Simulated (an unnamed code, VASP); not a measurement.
## HfN: VASP beside the unnamed code

Aim: how closely do two programs agree when they are given the same cell, functional and k mesh? The structure shown is the end of the unnamed-code relaxation below.

Calculated with the unnamed code; plane waves, with VASP 6.6.1 beside it; LDA.

## (1) Starting point

It takes space group Immm (No. 71, orthorhombic). Conventional cell: a = 3.144 Å, b = 3.191 Å, c = 4.464 Å, α = 90.00°, β = 90.00°, γ = 90.00°. N has 6 Hf at 2.23 to 2.24 Å nearest. Nearest to Hf lie 6 N at 2.23 to 2.24 Å. Farther neighbours and most contacts between anions are not listed.

As a file:

```
N Hf
1.0
     0.01653    2.23988    2.23207
     2.23988    0.01653    2.23207
     2.25641    2.25641    0.00000
N Hf
1 1
Direct
  0.50000 0.50000 0.50000
  0.00000 0.00000 0.00000
```

## (2) the unnamed code: relaxation, LDA

The unnamed code runs on its PAW soft_1 files.

This run makes the geometry at which the two programs are then compared.

Contents of input.yaml:

```yaml
crystal:
  lattice:
    - [0.0111703463, 2.2452396054, 2.2340692591]
    - [2.2452396054, 0.0111703463, 2.2340692591]
    - [2.2564099517, 2.2564099517, 0.0]
  atoms:
    - { symbol: "N", position: [0.5, 0.5, 0.5] }
    - { symbol: Hf, position: [0.0, 0.0, 0.0] }
  conventional_axes: [[0, 0, 1], [1, -1, 0], [1, 1, -1]]
kpoints:
  mp_grid: { grid: [16, 16, 16] }
hamiltonian:
  xc: lda
  pseudopotentials: { kind: paw, paw: { folder: soft_1 }, xc_functional: pbe }
scf:
  occupations: { method: methfessel_paxton, width: 0.2 }
output:
  forces: true
  stress: true
  eigenvalues: true
relax:
  adjacent_minimum: "off"
  f_tol: 0.001
  max_steps: 60
  cell: { stress_tol: 0.01, fix: [a, angles] }
```

Command:

```console
> dft run input.yaml --threads 4 --pin off --max-ram 10240MiB --backend cpu --events-out ev --progress --plain --runs-dir out
```

Numbers of over 12 decimals in the logs are rounded to 6 here.

What it wrote:

```text
Engine: dft, aarch64-unknown-linux-gnu
Pseudopotentials: kind: paw
Pseudopotential: N, paw, valence charge 5, recommended cutoff 420 eV (normal), soft_1/N.paw
Pseudopotential: Hf, paw, valence charge 26, recommended cutoff 420 eV (normal), soft_1/Hf.paw
Functional definition: SPW92
  exchange = slater_x
  correlation = pw_c
Crystal: 2 atoms, lattice volume = 22.524 Å³
Basis set: ecut = 420 eV, 435 PW (Γ)
Bands: 20, of which v1, the nominal top of the filled ones, is band 16 counted from 1 (15 counted from 0)
Symmetry: 8 space group operations
Space group: Immm (ITA 71), of the structure as read, at distance tolerance 2.8e-5 Å
k-points: 621 of 4096
Non-local potential: N, projectors of the file, l = 0: 2, l = 1: 2, l = 2: 1
Non-local potential: Hf, projectors of the file, l = 0: 3, l = 1: 2, l = 2: 2, l = 3: 3
PAW form: soft (Blöchl's): semilocal exchange-correlation on the pseudo side does not see the compensation charge
PAW frozen core: N, regenerated for the run's functional, and the local potential with it (the file was generated under x = pbe(κ = 0.804, μ = 0.219515), c = pbe(β = 0.066725))
PAW frozen core: Hf, regenerated for the run's functional, and the local potential with it (the file was generated under x = pbe(κ = 0.804, μ = 0.219515), c = pbe(β = 0.066725))
PAW one-centre angular grid: N, 110 points (default); XC on 64 Gauss nodes
PAW one-centre angular grid: Hf, 590 points (default); XC on 64 Gauss nodes
Initial density: superposition of atomic densities (chi_scale 0.1, normalization cell, long waves kept (reshape's long-wave potential 0.00 eV rms))
Initial wavefunctions: pseudopotential atomic-orbital guess
Functional: x = slater, c = lda
SCF iter   1: F=—  HF=-15855.332473 eV  |F-HF|=—  |Δ(HF+E_count)|=         —  Δρ=4.61e-2  dr2=2.85e-1  ethr=3.10e-3  ⟨swp⟩=4.8  Hψ=53512  notcnv=0
preconditioner: auto → Kerker (q_TF=auto, 2.877 Å⁻¹)  [metal: Δε(μ)=0.004 eV  Ē_g=19.178 eV  σ=0.200 eV  W_gap=0.02  n_scr=14 (ndim 8)  ℏωp=42.1 eV  f_vac=0.000  D(μ)=0.55/eV (n_scr^D=0)]
SCF iter   2: F=—  HF=-15855.290680 eV  |F-HF|=—  |Δ(HF+E_count)|=   4.18e-2  S|Δr|=    0.00e0  Δρ=2.76e-2  dr2=7.67e-2  ethr=9.21e-4  ⟨swp⟩=1.2  Hψ=17520  notcnv=0  defer=1
SCF iter   3: F=—  HF=-15855.276372 eV  |F-HF|=—  |Δ(HF+E_count)|=   1.43e-2  S|Δr|=    0.00e0  Δρ=6.96e-3  dr2=8.90e-3  ethr=2.47e-4  ⟨swp⟩=1.0  Hψ=12264  notcnv=0  defer=1
SCF iter   4: F=—  HF=-15855.274373 eV  |F-HF|=—  |Δ(HF+E_count)|=   2.00e-3  S|Δr|=    0.00e0  Δρ=1.78e-3  dr2=5.40e-4  ethr=2.87e-5  ⟨swp⟩=3.0  Hψ=25996  notcnv=0  defer=1
SCF iter   5: F=—  HF=-15855.274258 eV  |F-HF|=—  |Δ(HF+E_count)|=   1.16e-4  S|Δr|=    0.00e0  Δρ=8.81e-4  dr2=1.08e-4  ethr=1.74e-6  ⟨swp⟩=3.2  Hψ=27435  notcnv=0  defer=1
SCF iter   6: F=—  HF=-15855.274185 eV  |F-HF|=—  |Δ(HF+E_count)|=   7.24e-5  S|Δr|=    0.00e0  Δρ=3.67e-4  dr2=1.97e-5  ethr=3.49e-7  ⟨swp⟩=2.0  Hψ=20596  notcnv=0  defer=1
SCF iter   7: F=—  HF=-15855.274163 eV  |F-HF|=—  |Δ(HF+E_count)|=   2.19e-5  S|Δr|=    0.00e0  Δρ=9.11e-5  dr2=1.24e-6  ethr=6.37e-8  ⟨swp⟩=2.4  Hψ=21993  notcnv=0  defer=1
SCF iter   8: F=-15855.274163 eV  HF=-15855.274163 eV  |F-HF|=3.34e-8  |Δ(HF+E_count)|=   1.12e-7  S|Δr|=    0.00e0  Δρ=1.84e-5  dr2=7.21e-8  ethr=3.23e-10  ⟨swp⟩=6.1  Hψ=69796  notcnv=0
the search or the solves at the SCF's close seem to have found levels that the self-consistency loop had missed (the run counts 1). By its estimate they hold under 1e-12 electrons; where the run keeps them, the occupations were computed again with them
SCF 1 converged in 8 iterations: F = -15855.274163 eV  dr2 = 7.21e-8
  greatest PAW one-centre occupation: 0.998 electrons in one spin orbital (limit 2), on the Hf atom at site 1 (counted from 0), in its partial waves of l = 3
relax step   1: F+E_penalty+E_count = -15855.27416330 eV  Δ(F+E_penalty+E_count) = +0.000e0 eV  max|allowed force component| = 1.578e-30 eV/Å  Δτ_max = 0.0000 Å  P = -2.922 GPa  Ω = 22.524 Å³  fix = [a, alpha, beta, gamma]  reactions: a -5.073 GPa  (8 SCF iters, dr2 threshold 1.00e-7 eV, accepted)
[...]
relax step   5: F+E_penalty+E_count = -15855.27544912 eV  Δ(F+E_penalty+E_count) = +1.029e-6 eV  max|allowed force component| = 3.155e-30 eV/Å  Δτ_max = 0.0000 Å  P = -1.261 GPa  Ω = 22.397 Å³  energy of the carried Pulay correction = +3.577e-4 eV  fix = [a, alpha, beta, gamma]  reactions: a -3.783 GPa  (4 SCF iters, dr2 threshold 1.81e-9 eV, accepted)
[...]
relax step   6: F+E_penalty+E_count = -15855.27509836 eV  Δ(F+E_penalty+E_count) = +3.508e-4 eV  max|allowed force component| = 4.733e-30 eV/Å  Δτ_max = 0.0000 Å  P = -1.282 GPa  Ω = 22.397 Å³  fix = [a, alpha, beta, gamma]  reactions: a -3.793 GPa  stress off target by 3.57e-2 GPa on what of the cell is left free  SCF on the basis re-selected at this cell (its energy is not comparable with the rows above)  (7 SCF iters)
[...]
relax step   7: F+E_penalty+E_count = -15855.27510353 eV  Δ(F+E_penalty+E_count) = -5.168e-6 eV  max|allowed force component| = 9.466e-30 eV/Å  Δτ_max = 0.0000 Å  P = -1.259 GPa  Ω = 22.396 Å³  energy of the carried Pulay correction = +4.987e-6 eV  fix = [a, alpha, beta, gamma]  reactions: a -3.775 GPa  (3 SCF iters, dr2 threshold 3.19e-9 eV, accepted)
[...]
relax step   8: F+E_penalty+E_count = -15855.27509961 eV  Δ(F+E_penalty+E_count) = +3.916e-6 eV  max|allowed force component| = 9.466e-30 eV/Å  Δτ_max = 0.0000 Å  P = -1.259 GPa  Ω = 22.396 Å³  fix = [a, alpha, beta, gamma]  reactions: a -3.775 GPa  stress off target by 1.14e-3 GPa on what of the cell is left free  SCF on the basis re-selected at this cell (its energy is not comparable with the rows above)  (6 SCF iters)
basis re-selected at this cell: Δ(F+E_penalty+E_count) = +3.916e-6 eV, ΔP = -0.000 GPa vs the last step (what re-selecting the basis moved, of the pressure what is left beyond the Pulay correction that the steps carried, after the strain that the cell walked since its last selection, with what the two solves' SCF thresholds leave and, on support functions, any second-order correction that the steps lacked; it is no m [...]
SCF converged after 6 iterations
Stability not checked: this state was not tested for a lower state beside it, because cold or Methfessel-Paxton smearing, or corrected tetrahedra, fill the levels in a way that the test cannot read (fill_not_monotonic; see scf.lower_state_search)
Free energy (F): -15855.275100 eV
Harris-Foulkes:  -15855.275100 eV  (|F-HF|=0.00e0)
Internal energy: -15855.274993 eV  (E = F + TS)
E sigma→0 (E₀):  -15855.275073 eV
Entropy (-TS):   -0.000106 eV (-0.053 meV/atom)
Fermi energy:    22.446275 eV
--- Per-component energies (eV) ---
  E_band       = 139.991362
  E_kinetic    = 541.336774
  E_local      = -5876.607294  (includes V_loc(G=0)·N_el)
  E_nonlocal   = 111.354522
  E_hartree    = 2894.100240
  E_xc         = -325.340870
  E_vxc        = -332.792719  (∫ρ·V_xc dr)
  E_paw        = -7575.195437  (= ΣΔE_a)
  E_vpaw       = -91.501456  (= ΣTr[D̂ρ^β])
  E_aug_tail   = 0.001038  (compensation charges beyond the density's cutoff)
  E_ewald      = -5627.461099
  E_core_change = 2.537132  (= ΣΔE_core)
  E_smearing   = -0.000106  (= −TS)
  E_closure    = 0.000000  (closes the sum)
  Σ components = -15855.275100   (vs F -15855.275100, Δ=0.00e0)
--- Forces (eV/Å), atoms counted from 1 ---
  atom   1  N     -0.00000000    -0.00000000     0.00000000
  atom   2  Hf    -0.00000000     0.00000000    -0.00000000
  max |Σ_I F_I| component: 1.89e-29 eV/Å
--- Stress (GPa, compression-positive) ---
       -1.888204      -1.887068      -0.000000
       -1.887068      -1.888204      -0.000000
       -0.000000      -0.000000      -0.001077
  P = ⅓ Tr σ = -1.2592 GPa (-12.592 kbar)
--- Band table (eV; the first three rows and the last of 621) ---
  k-point 0: bands = [... 12 lower, 19.5075, 19.5647, 19.5853, 21.8816, 22.0297, 22.1191, 24.3739, 24.4106]
  k-point 1: bands = [... 12 lower, 19.0971, 19.2854, 19.3280, 22.0406, 22.1788, 22.2618, 24.6955, 24.7258]
  k-point 2: bands = [... 12 lower, 18.1628, 18.6843, 18.7411, 22.3463, 22.5178, 22.6313, 25.5224, 25.5237]
  k-point 620: bands = [... 12 lower, 17.1260, 18.4661, 18.7991, 18.9097, 26.6198, 28.1235, 28.1361, 28.4016]
--- Relaxed structure (6 steps of the walk, 6 accepted, 2 SCFs on fresh bases) ---
  F+E_penalty+E_count = -15855.27509961 eV   max|allowed force component| = 9.466e-30 eV/Å   (the final SCF, on the basis selected at the relaxed cell)
  cell:  # Å, volume = 22.3955 Å³
    - [0.016533, 2.239876, 2.232065]
    - [2.239876, 0.016533, 2.232065]
    - [2.2564099517, 2.2564099517, -2.0116335826385938e-19]
  atoms:
    - { symbol: N, position: [0.5, 0.5, 0.500000] }
    - { symbol: Hf, position: [0, 0, 0] }
```

It took 39 s on 4 threads of Arm Neoverse V1, shared host; peak memory 0.56 GiB.

In the SCF lines HF is the Harris–Foulkes energy and dr2 the Hartree energy of the density residual, in eV; the loop may stop once dr2 is under the threshold and the program's other checks hold. Hψ counts applications of the Hamiltonian.

## (3) VASP: single point, LDA, pair 1

The same cell, functional (in two slightly different forms), mesh and smearing now go to VASP, with its own data sets.

Lines of VASP's logs that name or quote its potential files are left out.

Contents of INCAR:

```
SYSTEM = HfN
PREC = Accurate
ENCUT = 600
EDIFF = 1E-06
NELM = 120
ISMEAR = 1
SIGMA = 0.2
LREAL = .FALSE.
ALGO = Normal
GGA = CA
NBANDS = 13
LASPH = .TRUE.
LORBIT = 11
LWAVE = .FALSE.
LCHARG = .FALSE.
ISIF = 2
GGA_COMPAT = .FALSE.
KPAR = 2
```

Contents of POSCAR:

```
HfN
1.0
    0.0165334570      2.2398764947      2.2320653228
    2.2398764947      0.0165334570      2.2320653228
    2.2564099517      2.2564099517      0.0000000000
N Hf
1 1
Direct
    0.5000000000      0.5000000000      0.5000000000
    0.0000000000      0.0000000000      0.0000000000
```

Contents of KPOINTS:

```
Automatic mesh
0
Gamma
16 16 16
0 0 0
```

Potentials, in the order of the species: N and Hf_pv (LDA family, release 64).

Command:

```console
> mpirun -np 2 vasp_std
```

What it wrote:

```text
[banner, memory and clock lines left out]
running    2 mpi-ranks, on    1 nodes
 distrk:  each k-point on    1 cores,    2 groups
 distr:  one band on    1 cores,    1 groups

 POSCAR found type information on POSCAR N Hf
 POSCAR found :  2 types and       2 ions
 LDA part: xc-table for (Slater(with rela. corr.)+CA(PZ))
 , standard interpolation
 POSCAR, INCAR and KPOINTS ok, starting setup
 FFT: planning ... GRIDC
 FFT: planning ... GRID_SOFT
 FFT: planning ... GRID
 WAVECAR not read
 entering main loop
       N       E                     dE             d eps       ncg     rms          rms(c)
DAV:   1     0.404910269279E+02    0.40491E+02   -0.86366E+03 16170   0.122E+03
DAV:   2    -0.247139375453E+02   -0.65205E+02   -0.61002E+02 20942   0.252E+02
DAV:   3    -0.268418589904E+02   -0.21279E+01   -0.21114E+01 19785   0.360E+01
DAV:   4    -0.268516726551E+02   -0.98137E-02   -0.98102E-02 17685   0.281E+00
DAV:   5    -0.268517443398E+02   -0.71685E-04   -0.71684E-04 19496   0.203E-01    0.532E+01
DAV:   6    -0.240078530467E+02    0.28439E+01   -0.95192E+00 17616   0.238E+01    0.449E+01
DAV:   7    -0.239032171681E+02    0.10464E+00   -0.48438E-01 18160   0.569E+00    0.275E+01
DAV:   8    -0.238736963724E+02    0.29521E-01   -0.10814E-01 19226   0.288E+00    0.538E+00
DAV:   9    -0.238684283403E+02    0.52680E-02   -0.19254E-02 18486   0.108E+00    0.192E+00
DAV:  10    -0.238681526830E+02    0.27566E-03   -0.15256E-03 19286   0.358E-01    0.298E-01
DAV:  11    -0.238681182188E+02    0.34464E-04   -0.11381E-04 18572   0.104E-01    0.173E-02
DAV:  12    -0.238681184680E+02   -0.24925E-06   -0.70331E-06 19858   0.243E-02
   1 F= -.23868118E+02 E0= -.23868095E+02  d E =-.712616E-04
```

From OUTCAR (step 3):

```text
ion  position               nearest neighbor table
   1  0.500  0.500  0.500-   2 2.23   2 2.23   2 2.24   2 2.24   2 2.24   2 2.24
   2  0.000  0.000  0.000-   1 2.23   1 2.23   1 2.24   1 2.24   1 2.24   1 2.24

  LATTYP: Found a body centered orthorhombic cell.
 ALAT       =     3.1442818777
 B/A-ratio  =     1.0148726100
 C/A-ratio  =     1.4197615924

 Subroutine GETGRP returns: Found  8 space group operations
 (whereof  8 operations were pure point group operations)

The static configuration has the point symmetry D_2h.

 Found    621 irreducible k-points:

   k-points           NKPTS =    621   k-points in BZ     NKDIM =    621   number of bands    NBANDS=     13

   dimension x,y,z NGX =    28 NGY =   28 NGZ =   28
   dimension x,y,z NGXF=    56 NGYF=   56 NGZF=   56

   ENCUT  =  600.0 eV  44.10 Ry    6.64 a.u.   6.32  6.32  6.37*2*pi/ulx,y,z

   NELECT =      15.0000    total number of electrons

 k-points in reciprocal lattice and weights: Automatic mesh
   0.00000000  0.00000000  0.00000000       0.000
   0.06250000  0.00000000  0.00000000       0.001
   0.12500000  0.00000000  0.00000000       0.001
   0.18750000  0.00000000  0.00000000       0.001
   0.25000000  0.00000000  0.00000000       0.001
   0.31250000  0.00000000  0.00000000       0.001
   0.37500000  0.00000000  0.00000000       0.001
   0.43750000  0.00000000  0.00000000       0.001
   0.50000000  0.00000000  0.00000000       0.000
[...]
0.25000000  0.25000000  0.50000000       0.000
  -0.25000000  0.25000000  0.50000000       0.000

 average (electrostatic) potential at core
       1 -61.0675       2 -34.6008

 E-fermi :   8.4547

 k-point     1 :       0.0000    0.0000    0.0000
  band No.  band energies     occupation
    ...
      6       5.4914      2.00000
      7       5.5130      2.00000
      8       7.9206      2.00105
      9       8.0688      2.01995
     10       8.1584      2.05692
     11      10.4146     -0.00000
     12      10.4549     -0.00000
     13      10.7562     -0.00000

 k-point     2 :       0.0625    0.0000    0.0000
  band No.  band energies     occupation
    ...
      6       5.1749      2.00000
      7       5.2467      2.00000
      8       8.0662      2.01916
      9       8.1935      2.06909
     10       8.2790      2.01500
     11      10.7419     -0.00000
     12      10.7849     -0.00000
     13      11.0426     -0.00000

 k-point     3 :       0.1250    0.0000    0.0000
  band No.  band energies     occupation
    ...
      5       4.1813      2.00000
      6       4.5840      2.00000
      7       4.6664      2.00000
      8       8.4215      1.27649
      9       8.4431      1.09782
     10       8.6113      0.02897
     11      11.5863     -0.00000
     12      11.6280     -0.00000
     13      11.7749     -0.00000

  Total       -0.4494723     -0.4494723     -0.1842893     -0.2691564      0.0000000      0.0000000
  in kB      -32.1552664    -32.1552664    -13.1840617    -19.2554630      0.0000000      0.0000000
  external PRESSURE =     -25.8315315 kB  Pullay stress =       0.0000000 kB

  energy-cutoff  :      600.00
  volume of cell :       22.40
      direct lattice vectors                 reciprocal lattice vectors
     0.016533457  2.239876495  2.232065323    -0.224886575  0.224886575  0.224007781
     2.239876495  0.016533457  2.232065323     0.224886575 -0.224886575  0.224007781
     2.256409952  2.256409952  0.000000000     0.221590939  0.221590939 -0.224007781

 POSITION                                       TOTAL-FORCE (eV/Angst)
 -----------------------------------------------------------------------------------
      2.25641      2.25641      2.23207        -0.000000      0.000000      0.000000
      0.00000      0.00000      0.00000         0.000000      0.000000     -0.000000
 -----------------------------------------------------------------------------------
    total drift:                                0.000000      0.000000      0.000000

  FREE ENERGIE OF THE ION-ELECTRON SYSTEM (eV)
  ---------------------------------------------------
  free  energy   TOTEN  =       -23.8681184680 eV

  energy  without entropy=      -23.8680472064  energy(sigma->0) =      -23.86809471

 total charge
# of ion       s       p       d       tot
------------------------------------------
    1        1.220   2.499   0.000   3.718
    2        0.301   6.619   1.839   8.759
--------------------------------------------------
tot          1.521   9.117   1.839  12.477

[... 3 further parts left out ...]
```

This run has no spin polarisation. Its electron count is odd, so without a moment it is a metal by construction. Harder data sets than Hf_pv exist (the GW ones), and pressures, volumes and forces can shift noticeably with them.

[end of part 1 of 2]

[Lines on the potential files, build, host, timing and source positions are cut from VASP's logs without a mark.]

[Logs are printed without paths, hosts, clocks, repeated set-up lines and the standing remarks that a program may print on its own settings, such as how far it seeks lower states.]

[Hosts, paths, dates, database ids (printed as entryN), source tags and the programs' standing remarks are cut or masked in the printed files.]

[VASP runs that did not converge can be left out without a line of their own.]
